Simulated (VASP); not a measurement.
# TiRh (Pm-3m) in VASP: notebook

The runs below take TiRh through single point, with r2SCAN.

Program: VASP 6.6.1. These are calculated values, not measurements. Logs are shortened: lines on timing, memory, paths and dates and some standing lists are left out, and cuts for length are marked.

## 1. The cell of the first run

It takes space group Pm-3m (No. 221, cubic). Conventional cell: a = 3.091 Å, b = 3.091 Å, c = 3.091 Å, α = 90.00°, β = 90.00°, γ = 90.00°. Ti (site symmetry m-3m) has 8 Rh at 2.68 Å and 6 Ti at 3.09 Å within 3.5 Å. Rh (site symmetry m-3m) has 8 Ti at 2.68 Å and 6 Rh at 3.09 Å within 3.5 Å.

## 2. Single point, r2SCAN

The input, POSCAR:

```
TiRh
1.0
    3.0914606359      0.0000000000      0.0000000000
    0.0000000000      3.0914606359      0.0000000000
    0.0000000000      0.0000000000      3.0914606359
Ti Rh
1 1
Direct
    0.5000000000      0.5000000000      0.5000000000
    0.0000000000      0.0000000000      0.0000000000
```

The input, INCAR.step1:

```
SYSTEM = TiRh
PREC = Accurate
ENCUT = 520
ISMEAR = -1
SIGMA = 0.1
LREAL = .False.
LASPH = .True.
NELM = 80
NBANDS = 20
GGA = PE
ALGO = Normal
EDIFF = 1E-4
LWAVE = .True.
LCHARG = .False.
```

The input, INCAR.step2:

```
SYSTEM = TiRh
PREC = Accurate
ENCUT = 520
EDIFF = 1E-7
ISMEAR = -1
SIGMA = 0.1
LREAL = .False.
LASPH = .True.
NELM = 80
ALGO = Normal
ISIF = 2
LWAVE = .False.
LCHARG = .True.
METAGGA = R2SCAN
LMIXTAU = .True.
LELF = .True.
LVHAR = .True.
NBANDS = 20
ISTART = 1
```

The input, KPOINTS:

```
regular mesh
0
Gamma
  16 16 16
  0 0 0
```

Potentials or basis: VASP PAW PBE potentials, release 64 (Ti_sv, Rh_pv).

On the command line:

```sh
> cat potpaw_PBE.64/Ti_sv/POTCAR potpaw_PBE.64/Rh_pv/POTCAR > POTCAR
> cp INCAR.step1 INCAR
> mpirun -np 1 vasp_std > vasp.out
> cp INCAR.step2 INCAR
> mpirun -np 1 vasp_std > vasp.out
```

OUTCAR:

```text
SYSTEM = TiRh
   PREC = Accurate
   ENCUT = 520
   EDIFF = 1E-7
   ISMEAR = -1
   LREAL = .False.
   LASPH = .True.
   NELM = 80
   ISIF = 2
   METAGGA = R2SCAN
   ISTART = 1

 ion  position               nearest neighbor table
   1  0.500  0.500  0.500-   2 2.68   2 2.68   2 2.68   2 2.68   2 2.68   2 2.68   2 2.68   2 2.68

   2  0.000  0.000  0.000-   1 2.68   1 2.68   1 2.68   1 2.68   1 2.68   1 2.68   1 2.68   1 2.68

  LATTYP: Found a simple cubic cell.
 ALAT       =     3.0914606359

  Lattice vectors:

 A1 = (   3.0914606359,   0.0000000000,   0.0000000000)
 A2 = (   0.0000000000,   3.0914606359,   0.0000000000)
 A3 = (   0.0000000000,   0.0000000000,   3.0914606359)

Analysis of symmetry for initial positions (statically):
=====================================================================
 Subroutine PRICEL returns:
 Original cell was already a primitive cell.

 Routine SETGRP: Setting up the symmetry group for a
 simple cubic supercell.

 Subroutine GETGRP returns: Found 48 space group operations
 (whereof 48 operations were pure point group operations)
 out of a pool of 48 trial point group operations.

The static configuration has the point symmetry O_h .

Analysis of symmetry for dynamics (positions and initial velocities):
=====================================================================
 Subroutine PRICEL returns:
 Original cell was already a primitive cell.

 Routine SETGRP: Setting up the symmetry group for a
 simple cubic supercell.

 Subroutine GETGRP returns: Found 48 space group operations
 (whereof 48 operations were pure point group operations)
 out of a pool of 48 trial point group operations.

The dynamic configuration has the point symmetry O_h .

 Subroutine INISYM returns: Found 48 space group operations
 (whereof 48 operations are pure point group operations),
 and found     1 'primitive' translations

----------------------------------------------------------------------------------------

                                     Primitive cell

  volume of cell :      29.5455

  direct lattice vectors                    reciprocal lattice vectors
     3.091460636  0.000000000  0.000000000     0.323471691  0.000000000  0.000000000
     0.000000000  3.091460636  0.000000000     0.000000000  0.323471691  0.000000000
     0.000000000  0.000000000  3.091460636     0.000000000  0.000000000  0.323471691

  length of vectors
     3.091460636  3.091460636  3.091460636     0.323471691  0.323471691  0.323471691

  position of ions in fractional coordinates (direct lattice)
     0.500000000  0.500000000  0.500000000
     0.000000000  0.000000000  0.000000000

  ion indices of the primitive-cell ions
   primitive index   ion index
                 1           1
                 2           2

----------------------------------------------------------------------------------------

 KPOINTS: regular mesh

Automatic generation of k-mesh.
 Grid dimensions read from file:
 generate k-points for:   16   16   16

 Generating k-lattice:

  Cartesian coordinates                     Fractional coordinates (reciprocal lattice)
     0.020216981  0.000000000  0.000000000     0.062500000  0.000000000  0.000000000
     0.000000000  0.020216981  0.000000000     0.000000000  0.062500000  0.000000000
     0.000000000  0.000000000  0.020216981     0.000000000  0.000000000  0.062500000

  Length of vectors
     0.020216981  0.020216981  0.020216981

  Shift w.r.t. Gamma in fractional coordinates (k-lattice)
     0.000000000  0.000000000  0.000000000

 Subroutine IBZKPT returns following result:
 ===========================================

 Found    165 irreducible k-points:

 Following reciprocal coordinates:
            Coordinates               Weight
  0.000000  0.000000  0.000000      1.000000
  0.062500  0.000000  0.000000      6.000000
  0.125000  0.000000  0.000000      6.000000
  0.187500  0.000000  0.000000      6.000000
  0.250000  0.000000  0.000000      6.000000
  0.312500  0.000000  0.000000      6.000000
[... 16 lines left out ...]
  0.437500  0.125000  0.000000     24.000000
  0.500000  0.125000  0.000000     12.000000
 [... further k-points ...]
   k-points           NKPTS =    165   k-points in BZ     NKDIM =    165   number of bands    NBANDS=     20
   number of dos      NEDOS =    301   number of ions     NIONS =      2
   total plane-waves  NPLWV =  13824
   dimension x,y,z NGX =    24 NGY =   24 NGZ =   24
   dimension x,y,z NGXF=    48 NGYF=   48 NGZF=   48
   ions per type =               1   1
   NGX,Y,Z   is equivalent  to a cutoff of  12.91, 12.91, 12.91 a.u.
   NGXF,Y,Z  is equivalent  to a cutoff of  25.81, 25.81, 25.81 a.u.
 SYSTEM =  TiRh
   PREC   = accura    normal or accurate (medium, high low for compatibility)
   ISTART =      1    job   : 0-new  1-cont  2-samecut
   ICHARG =      0    charge: 1-file 2-atom 10-const
   ISPIN  =      1    spin polarized calculation?
   LNONCOLLINEAR =      F non collinear calculations
   LSORBIT =      F    spin-orbit coupling
   LASPH  =      T    aspherical Exc in radial PAW
   ENCUT  =  520.0 eV  38.22 Ry    6.18 a.u.   5.75  5.75  5.75*2*pi/ulx,y,z
   NELM   =     80;   NELMIN=  2; NELMDL=  0     # of ELM steps
   EDIFF  = 0.1E-06   stopping-criterion for ELM
   LREAL  =      F    real-space projection
   EDIFFG = 0.1E-05   stopping-criterion for IOM
   NSW    =      0    number of steps for IOM
   IBRION =     -1    ionic relax: 0-MD 1-quasi-New 2-CG
   NFREE  =      0    steps in history (QN), initial steepest desc. (CG)
   ISIF   =      2    stress and relaxation
   ISYM   =      2    0-nonsym 1-usesym 2-fastsym
   POTIM  = 0.5000    time-step for ionic-motion
   TEBEG  =    0.0;   TEEND  =   0.0 temperature during run
   PSTRESS=    0.0 pullay stress
   NELECT =      27.0000    total number of electrons
   NUPDOWN=      -1.0000    fix difference up-down
   EMIN   =  10.00;   EMAX   =-10.00  energy-range for DOS
   EFERMI =   0.00;   METHOD = LEGACY
   ISMEAR =    -1;   SIGMA  =   0.10  broadening in eV -4-tet -1-fermi 0-gaus
   EFERMI_NEDOS =   21; number of points for ismear=-14 and -15
   IALGO  =     38    algorithm
   IMIX   =      4    mixing-type and parameters
     AMIX     =   0.40;   BMIX     =  1.00
     AMIX_MAG =   1.60;   BMIX_MAG =  1.00
  volume/ion in A,a.u.               =      14.77        99.69
  Fermi-wavevector in a.u.,A,eV,Ry     =   1.588665  3.002142 34.339158  2.523857
  Thomas-Fermi vector in A             =   2.687634
   LORBIT       =      0    0 simple, 1 ext, 2 COOP (PROOUT), +10 PAW based schemes
   METAGGA = R2SCAN    functional components
   LHFCALC =     F    Hartree Fock is set to
   AEXX    =    0.0000 exact exchange contribution
   IVDW    =     0    specifies the selected vdW correction
   LEPSILON=     F    determine dielectric tensor
   LRPA    =     F    only Hartree local field effects (RPA)
 non-spin polarized calculation
  energy-cutoff  :      520.00
  volume of cell :       29.55
 maximum number of plane-waves:       840
 NGX is ok and might be reduce to    24
   NGX = 11   NGY = 11   NGZ = 11

 number of electron      27.0000016 magnetization

 Free energy of the ion-electron system (eV)
  ---------------------------------------------------
  ext. energy  EPLUGINS =         0.00000000
  ---------------------------------------------------
  free energy    TOTEN  =       -38.68703746 eV

  energy without entropy =      -38.60038627  energy(sigma->0) =      -38.64371187

 E-fermi :  11.0526     XC(G=0): -14.0265

 val. band max:       11.0493247190   @ k =   0.4375   0.3125   0.2500
 cond. band min:      11.0587807807   @ k =   0.4375   0.3125   0.0000
 fundamental gap:      0.0094560617
 Fermi energy:        11.0525741200

 k-point     1 :       0.0000    0.0000    0.0000
  band No.  band energies     occupation
      1     -48.9908      2.00000
      2     -37.3070      2.00000
      3     -37.3070      2.00000
      4     -37.3070      2.00000
      5     -24.0725      2.00000
      6     -24.0725      2.00000
[... 12 lines left out ...]
     19      20.0681      0.00000
     20      20.0681      0.00000

 k-point     2 :       0.0625    0.0000    0.0000
  band No.  band energies     occupation
      1     -48.9901      2.00000
      2     -37.3105      2.00000
      3     -37.3065      2.00000
      4     -37.3065      2.00000
      5     -24.0814      2.00000
      6     -24.0723      2.00000
[... 12 lines left out ...]
     19      19.7284      0.00000
     20      20.2929      0.00000

 k-point     3 :       0.1250    0.0000    0.0000
  band No.  band energies     occupation
      1     -48.9883      2.00000
      2     -37.3207      2.00000
      3     -37.3052      2.00000
      4     -37.3052      2.00000
      5     -24.1068      2.00000
      6     -24.0718      2.00000
[... 12 lines left out ...]
     19      18.8639      0.00000
     20      20.9139      0.00000

 k-point     4 :       0.1875    0.0000    0.0000
  band No.  band energies     occupation
      1     -48.9855      2.00000
      2     -37.3359      2.00000
      3     -37.3033      2.00000
      4     -37.3033      2.00000
      5     -24.1446      2.00000
      6     -24.0710      2.00000
[... 12 lines left out ...]
     19      17.7499      0.00000
     20      21.8227      0.00000

 k-point     5 :       0.2500    0.0000    0.0000
  band No.  band energies     occupation
      1     -48.9822      2.00000
      2     -37.3538      2.00000
      3     -37.3010      2.00000
      4     -37.3010      2.00000
      5     -24.1890      2.00000
      6     -24.0701      2.00000
[... 12 lines left out ...]
     19      16.6001      0.00000
     20      22.9237      0.00000
[... 353 lines left out ...]
      6     -24.0981      2.00000
[... 12 lines left out ...]
     19      15.9590      0.00000
     20      22.4206      0.00000

 k-point    22 :       0.3750    0.1250    0.0000
  band No.  band energies     occupation
      1     -48.9728      2.00000
      2     -37.3871      2.00000
      3     -37.3126      2.00000
      4     -37.2954      2.00000
      5     -24.2636      2.00000
      6     -24.0964      2.00000
[... 12 lines left out ...]
     19      15.0644      0.00000
     20      23.3684      0.00000

 k-point    23 :       0.4375    0.1250    0.0000
  band No.  band energies     occupation
      1     -48.9708      2.00000
      2     -37.3973      2.00000
      3     -37.3116      2.00000
      4     -37.2942      2.00000
      5     -24.2874      2.00000
      6     -24.0952      2.00000
[... 12 lines left out ...]
     19      14.5266      0.00000
     20      24.2377      0.00000

 k-point    24 :       0.5000    0.1250    0.0000
  band No.  band energies     occupation
      1     -48.9702      2.00000
      2     -37.4009      2.00000
      3     -37.3113      2.00000
      4     -37.2938      2.00000
      5     -24.2958      2.00000
      6     -24.0948      2.00000
[... 12 lines left out ...]
     19      14.3595      0.00000
     20      24.7912      0.00000

 [... further k-points ...]
[... 5 lines left out ...]
  --------------------------------------------------------------------------------------
  -------------------------------------------------------------------------------------
  Total        0.1614912      0.1614912      0.1614912     -0.0000000      0.0000000     -0.0000000
  in kB        8.7572611      8.7572611      8.7572611     -0.0000000      0.0000000     -0.0000000
  external PRESSURE =       8.7572611 kB  Pullay stress =       0.0000000 kB

 VOLUME and BASIS-vectors are now :
 -----------------------------------------------------------------------------
  energy-cutoff  :      520.00
  volume of cell :       29.55
      direct lattice vectors                 reciprocal lattice vectors
     3.091460636  0.000000000  0.000000000     0.323471691  0.000000000  0.000000000
     0.000000000  3.091460636  0.000000000     0.000000000  0.323471691  0.000000000
     0.000000000  0.000000000  3.091460636     0.000000000  0.000000000  0.323471691

 POSITION                                       TOTAL-FORCE (eV/Angst)
 -----------------------------------------------------------------------------------
      1.54573      1.54573      1.54573         0.000000      0.000000      0.000000
      0.00000      0.00000      0.00000         0.000000      0.000000      0.000000
 -----------------------------------------------------------------------------------
    total drift:                               -0.000000      0.000000     -0.000000

  FREE ENERGIE OF THE ION-ELECTRON SYSTEM (eV)
  ---------------------------------------------------
  free  energy   TOTEN  =       -38.6870374608 eV

  energy  without entropy=      -38.6003862735  energy(sigma->0) =      -38.64371187
```

Wall time 7.9 min (1 thread of Intel Xeon 8259CL, shared host); peak memory 0.23 GiB.

What came out:

| Property | Result |
| --- | --- |
| Free energy | -38.6870 eV |
| Pressure | 0.9 GPa |
| Band gap on the k mesh | zero (an odd number of electrons rules out a gap without spin polarisation) |

Caveat: the PAW data sets were made with another functional, which shifts forces and pressure a little.

## 3. Single point, r2SCAN

The input, POSCAR:

```
TiRh
1.0
    3.0903172963      0.0000000000      0.0000000000
    0.0000000000      3.0903172963      0.0000000000
    0.0000000000      0.0000000000      3.0903172963
Ti Rh
1 1
Direct
    0.5000000000      0.5000000000      0.5000000000
    0.0000000000      0.0000000000      0.0000000000
```

The input, INCAR.step1:

```
SYSTEM = TiRh
PREC     = Accurate       ! precision mode
ENCUT    = 520            ! plane-wave cutoff, eV
ISMEAR   = -5             ! smearing method
SIGMA    = 0.1            ! smearing width, eV
LREAL    = .FALSE.        ! projectors in reciprocal space
LASPH    = .TRUE.         ! aspherical terms in the spheres
NELM     = 80             ! most SCF steps
NBANDS   = 20             ! bands
GGA      = PE             ! functional
ALGO     = Normal         ! electronic algorithm
EDIFF    = 1E-4           ! SCF threshold, eV
LWAVE    = .TRUE.         ! write WAVECAR
LCHARG   = .FALSE.        ! write CHGCAR
```

The input, INCAR.step2:

```
SYSTEM = TiRh
PREC     = Accurate       ! precision mode
ENCUT    = 520            ! plane-wave cutoff, eV
EDIFF    = 1E-6           ! SCF threshold, eV
ISMEAR   = -5             ! smearing method
SIGMA    = 0.1            ! smearing width, eV
LREAL    = .FALSE.        ! projectors in reciprocal space
LASPH    = .TRUE.         ! aspherical terms in the spheres
NELM     = 80             ! most SCF steps
ALGO     = Normal         ! electronic algorithm
ISIF     = 2              ! what is computed and relaxed
LWAVE    = .FALSE.        ! write WAVECAR
LCHARG   = .FALSE.        ! write CHGCAR
METAGGA  = R2SCAN         ! meta-GGA
LMIXTAU  = .TRUE.       
NBANDS   = 20             ! bands
ISTART   = 1
```

The input, KPOINTS:

```
Automatic mesh
0
G
  16 16 16
  0 0 0
```

Potentials or basis: VASP PAW PBE potentials, release 64 (Ti_sv, Rh_pv).

On the command line:

```sh
> cat potpaw_PBE.64/Ti_sv/POTCAR potpaw_PBE.64/Rh_pv/POTCAR > POTCAR
> cp INCAR.step1 INCAR
> mpirun -np 1 vasp_std > vasp.out
> cp INCAR.step2 INCAR
> mpirun -np 1 vasp_std > vasp.out
```

OUTCAR:

```text
SYSTEM = TiRh
   PREC = Accurate
   ENCUT = 520
   EDIFF = 1E-6
   ISMEAR = -5
   LREAL = .FALSE.
   LASPH = .TRUE.
   NELM = 80
   ISIF = 2
   METAGGA = R2SCAN
   ISTART = 1

 ion  position               nearest neighbor table
   1  0.500  0.500  0.500-   2 2.68   2 2.68   2 2.68   2 2.68   2 2.68   2 2.68   2 2.68   2 2.68

   2  0.000  0.000  0.000-   1 2.68   1 2.68   1 2.68   1 2.68   1 2.68   1 2.68   1 2.68   1 2.68

  LATTYP: Found a simple cubic cell.
 ALAT       =     3.0903172963

  Lattice vectors:

[... 193 lines left out ...]
      4     -37.2797      2.00000
      5     -24.0771      2.00000
      6     -24.0771      2.00000
[... 541 lines left out ...]
     19      14.3616      0.00000
     20      24.8169      0.00000

 [... further k-points ...]
[... 5 lines left out ...]
  --------------------------------------------------------------------------------------
  -------------------------------------------------------------------------------------
  Total        0.1675792      0.1675792      0.1675792     -0.0000000      0.0000000      0.0000000
  in kB        9.0974876      9.0974876      9.0974876     -0.0000000      0.0000000      0.0000000
  external PRESSURE =       9.0974876 kB  Pullay stress =       0.0000000 kB

 VOLUME and BASIS-vectors are now :
 -----------------------------------------------------------------------------
  energy-cutoff  :      520.00
  volume of cell :       29.51
      direct lattice vectors                 reciprocal lattice vectors
     3.090317296  0.000000000  0.000000000     0.323591368  0.000000000  0.000000000
     0.000000000  3.090317296  0.000000000     0.000000000  0.323591368  0.000000000
     0.000000000  0.000000000  3.090317296     0.000000000  0.000000000  0.323591368

 POSITION                                       TOTAL-FORCE (eV/Angst)
 -----------------------------------------------------------------------------------
      1.54516      1.54516      1.54516         0.000000      0.000000      0.000000
      0.00000      0.00000      0.00000         0.000000      0.000000      0.000000
 -----------------------------------------------------------------------------------
    total drift:                                0.000000      0.000000     -0.000000

  FREE ENERGIE OF THE ION-ELECTRON SYSTEM (eV)
  ---------------------------------------------------
  free  energy   TOTEN  =       -38.6416133709 eV

  energy  without entropy=      -38.6416133709  energy(sigma->0) =      -38.64161337
```

Run time: 5.4 min. Hardware: 1 thread of Intel Xeon 8259CL, shared host; peak memory 0.23 GiB.

What came out:

| Item | Value |
| --- | --- |
| Free energy | -38.6416 eV |
| Pressure | 0.9 GPa |
| Band gap on the k mesh | zero (an odd number of electrons rules out a gap without spin polarisation) |

Levels at points of the mesh, in eV from the Fermi level:
| k point | band 11 | band 12 | band 13 | band 14 | band 15 | band 16 |
| --- | --- | --- | --- | --- | --- | --- |
| (0.00, 0.00, 0.00) | -2.60 | -2.60 | -2.60 | 0.83 | 0.83 | 2.53 |
| (0.50, 0.00, 0.00) | -2.95 | -2.95 | -1.94 | -1.23 | 0.26 | 0.26 |
| (0.50, 0.50, 0.00) | -3.98 | -0.93 | -0.08 | 0.53 | 0.53 | 1.24 |
| (0.50, 0.50, 0.50) | -2.01 | -2.01 | -2.01 | -0.86 | -0.86 | 2.56 |

Caveat: the PAW data sets were made with another functional, which shifts forces and pressure a little; tetrahedron occupations give inexact forces and stress in metals.
